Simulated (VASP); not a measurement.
# Shielding tensors and field gradients of PNF2

Aim: NMR shielding tensors and field gradients of PNF2. The cell has space group Cmc2_1. The start is a cell from a database of measured crystal structures.

Method: LDA; plane waves and PAW (P, F, N), in the first sound run; inputs show where later runs differ, in VASP 6.6.1.

Most raw output is cut from this account.

## Step 1: The starting structure

Symmetry: Cmc2_1, No. 36, orthorhombic system. The conventional cell has a = 8.690 Å, b = 5.380 Å, c = 4.860 Å, α = 90.00°, β = 90.00°, γ = 90.00°. P has 2 F at 1.46 Å and 2 N at 1.46 to 1.52 Å nearest. F has 1 P at 1.46 Å nearest. N has 2 P at 1.46 to 1.52 Å nearest. Farther neighbours and most contacts between anions are not listed.

## Step 2: Ground state

The next steps need an insulator, so the gap is checked first.

Input file INCAR:

```
SYSTEM = PNF2
PREC = Accurate
ENCUT = 520
EDIFF = 1E-07
NELM = 100
ISMEAR = 0
SIGMA = 0.01
LREAL = .FALSE.
ALGO = Normal
GGA = CA
NBANDS = 32
LORBIT = 11
LWAVE = .FALSE.
LCHARG = .FALSE.
KPAR = 4
```

Input file POSCAR:

```
PNF2
1.0
    4.3450000000     -2.6900000000      0.0000000000
    4.3450000000      2.6900000000      0.0000000000
    0.0000000000      0.0000000000      4.8600000000
P F N
2 4 2
Direct
    0.8710000000      0.1290000000      0.5000000000
    0.1290000000      0.8710000000      0.0000000000
    0.8260000000      0.4240000000      0.4320000000
    0.1740000000      0.5760000000      0.9320000000
    0.5760000000      0.1740000000      0.4320000000
    0.4240000000      0.8260000000      0.9320000000
    0.0850000000      0.9150000000      0.2970000000
    0.9150000000      0.0850000000      0.7970000000
```

Input file KPOINTS:

```
Automatic mesh
0
Gamma
4 4 4
0 0 0
```

PAW data sets: P, F and N (PBE family, release 64).

The run is started by

```
$ mpirun -np 4 vasp_std
```

The job ended after 15 s (4 MPI ranks of Intel Xeon 6975P-C (Granite Rapids), shared host; peak memory 0.86 GiB; 59 s of CPU time).

The gap is read on the k-mesh alone, so it is an upper bound where the band edges lie off the mesh. The PAW data sets were made with PBE, though LDA sets exist; this is a small mismatch.

A gap read on the k-mesh alone can miss the band edges.

Numbers from this step:

```yaml
free_energy_toten: -52.3376 eV
fermi_energy: -0.3449 eV
pressure: 23.52 GPa
gap_on_the_k_mesh: 5.992 eV
least_direct_gap_on_the_k_mesh: 5.993 eV
```

The cell has a gap of 5.99 eV on this mesh and a pressure of +23.5 GPa, which holds the misfit of the given cell and coordinates with this functional, and any error of cutoff, mesh and data sets. Forces of up to 5.0 eV/Å remain in these settings, so the given coordinates are far from this level's minimum.

## Step 3: Shielding tensors

This step: chemical shifts by linear response (GIPAW), LDA; plane waves and PAW (P, F, N) (VASP 6.6.1).

LCHIMAG computes the induced currents by linear response. It needs tightly converged orbitals and a cutoff well above the default; LEFG adds the field gradients at no cost.

Input file INCAR:

```
SYSTEM = PNF2
PREC = Accurate
ENCUT = 560
EDIFF = 1E-09
NELM = 100
ISMEAR = 0
SIGMA = 0.01
LREAL = .FALSE.
ALGO = Normal
GGA = CA
NBANDS = 32
LWAVE = .FALSE.
LCHARG = .FALSE.
KPAR = 4
LCHIMAG = .TRUE.
LEFG = .TRUE.
DQ = 0.001
ICHIBARE = 1
LNMR_SYM_RED = .TRUE.
```

POSCAR is that of step 2.

Input file KPOINTS:

```
Automatic mesh
0
Gamma
6 6 4
0 0 0
```

Potentials, in the order of the species: P, F and N (LDA family, release 64).

The run is started by

```
$ mpirun -np 4 vasp_std
```

The job ended after 9.5 min (4 MPI ranks; peak memory 3.2 GiB).

The atoms bear forces, and field gradients depend strongly on their positions.

This step gave:

```yaml
free_energy_toten: -52.6801 eV
fermi_energy: -0.3264 eV
pressure: 21.84 GPa
```

Valence and core; the G = 0 term is that of a spherical sample. NMR shielding, by row:

```tsv
atom	isotropic shielding (ppm)	span (ppm)	skew	isotropic shielding without the G = 0 term (ppm)
P1	320.4	148.8	0.9413	313.6
P2	320.4	148.8	0.9413	313.6
F3	230.7	112.5	0.8695	223.9
F4	230.7	112.5	0.8695	223.9
F5	230.7	112.5	0.8695	223.9
F6	230.7	112.5	0.8695	223.9
N7	174.9	59.1	0.6683	168
N8	174.9	59.1	0.6683	168
```

Ordered as |Vzz| ≥ |Vxx| ≥ |Vyy|, the program's way. Electric field gradients, by row:

```tsv
atom	Vxx (V/Å²)	Vyy (V/Å²)	Vzz (V/Å²)	asymmetry
P1	73.53	19.24	-92.76	0.585
P2	73.53	19.24	-92.76	0.585
F3	-68.02	-64.29	132.3	0.028
F4	-68.02	-64.29	132.3	0.028
F5	-68.02	-64.29	132.3	0.028
F6	-68.02	-64.29	132.3	0.028
N7	-22.42	-18.58	40.99	0.094
N8	-22.42	-18.58	40.99	0.094
```

## Step 4: Another functional, PAW release PBE 64

This step: chemical shifts by linear response (GIPAW), PBEsol; plane waves and PAW (P, F, N) (VASP 6.6.1).

The functional is changed, to see how much the shieldings depend on it.

Edit INCAR of step 3 so:

```diff
@@ -9,3 +9,3 @@
 ALGO = Normal
-GGA = CA
+GGA = PS
 NBANDS = 32
```

POSCAR is that of step 3.

KPOINTS is that of step 3.

PAW data sets: P, F and N (PBE family, release 64).

The run is started by

```
$ mpirun -np 4 vasp_std
```

Run time: 11 min. Hardware: 4 MPI ranks; peak memory 3.2 GiB; 42 min of CPU time.

The PAW data sets were made with PBE, which is usual practice but a small mismatch for other functionals.

Numbers from this step:

- free energy (TOTEN): -49.32 eV
- Fermi energy: -0.1456 eV
- pressure: 26.54 GPa
- gap on the k-mesh: 6.288 eV
- least direct gap on the k-mesh: 6.288 eV

Valence and core; the G = 0 term is that of a spherical sample. NMR shielding, by row:

```tsv
atom	isotropic shielding (ppm)	span (ppm)	skew	isotropic shielding without the G = 0 term (ppm)
P1	340.2	143.7	0.9423	333.4
P2	340.2	143.7	0.9423	333.4
F3	239	110.6	0.8755	232.1
F4	239	110.6	0.8755	232.1
F5	239	110.6	0.8755	232.1
F6	239	110.6	0.8755	232.1
N7	181.7	58.64	0.6644	174.8
N8	181.7	58.64	0.6644	174.8
```

Ordered as |Vzz| ≥ |Vxx| ≥ |Vyy|, the program's way. Electric field gradients, by row:

```tsv
atom	Vxx (V/Å²)	Vyy (V/Å²)	Vzz (V/Å²)	asymmetry
P1	70.94	18.51	-89.46	0.586
P2	70.94	18.51	-89.46	0.586
F3	-68.23	-64.6	132.8	0.027
F4	-68.23	-64.6	132.8	0.027
F5	-68.23	-64.6	132.8	0.027
F6	-68.23	-64.6	132.8	0.027
N7	-22.31	-19.15	41.46	0.076
N8	-22.31	-19.15	41.46	0.076
```

Against the first shielding run the largest change is +19.8 ppm, on P1.

## Step 5: Summary

This step: chemical shifts by linear response (GIPAW), LDA, PBEsol; plane waves and PAW (VASP 6.6.1).

This step runs nothing: it gathers the runs above.

Isotropic shieldings. Cost is wall time times ranks on a shared host. Shieldings by setting:

```tsv
run	ENCUT (eV)	k mesh	P1, Wyckoff letter a (ppm)	F3, Wyckoff letter b (ppm)	N7, Wyckoff letter a (ppm)	cost (core minutes)
first shielding run	560	6x6x4	320.4	230.7	174.9	38.14
another functional	560	6x6x4	340.2	239	181.7	42.54
```

## Step 6: Outcome

| Quantity | Value |
| --- | --- |
| P, isotropic shielding | 320.4 ppm |
| F, isotropic shielding | 230.7 ppm |
| N, isotropic shielding | 174.9 ppm |

**Reading.** At LDA, in the first shielding run, the isotropic shieldings are P 320.4 ppm; F 230.7 ppm; N 174.9 ppm. In the first shielding run the widest tensor is that of P1, with a span (largest less smallest principal value) of 149 ppm. The largest field gradient of that run is Vzz = 132 V/Å² at F3. Against the first shielding run, the one with another functional moves the shieldings by at most 20 ppm. Shifts were not obtained, since a shift is the shielding of a reference compound, computed alike, less these values. The G = 0 term is the part set by the sample's shape, taken here for a sphere. No finer mesh was run, so convergence in it isn't shown. VASP's guide advises NLSPLINE for shieldings, which this input doesn't set; the effect wasn't tested. Where the functional isn't the one that the data sets were made with, the shieldings hold that mismatch too. The cell has space group Cmc2_1. The given cell is kept, although it stands at +21.8 GPa at LDA and ENCUT = 560 eV, which holds the mismatch of the given cell with this functional, any error of the entry itself and any basis-set error. The atoms weren't relaxed and carry forces of up to 4.7 eV/Å at LDA in the first shielding run, so the numbers belong to the given coordinates, and a relaxation would change them. So large a force or stress means that the given cell is far from the equilibrium of this level, whether by faulty coordinates, another magnetic state or phase, or the functional; the values can't be taken for those of the compound at rest.

[Lines on the potential files, build, host, timing and source positions are cut from VASP's logs without a mark.]

[Logs are printed without paths, hosts, clocks, repeated set-up lines and the standing remarks that a program may print on its own settings, such as how far it seeks lower states.]

[Hosts, paths, dates, database ids (printed as entryN), source tags and the programs' standing remarks are cut or masked in the printed files.]
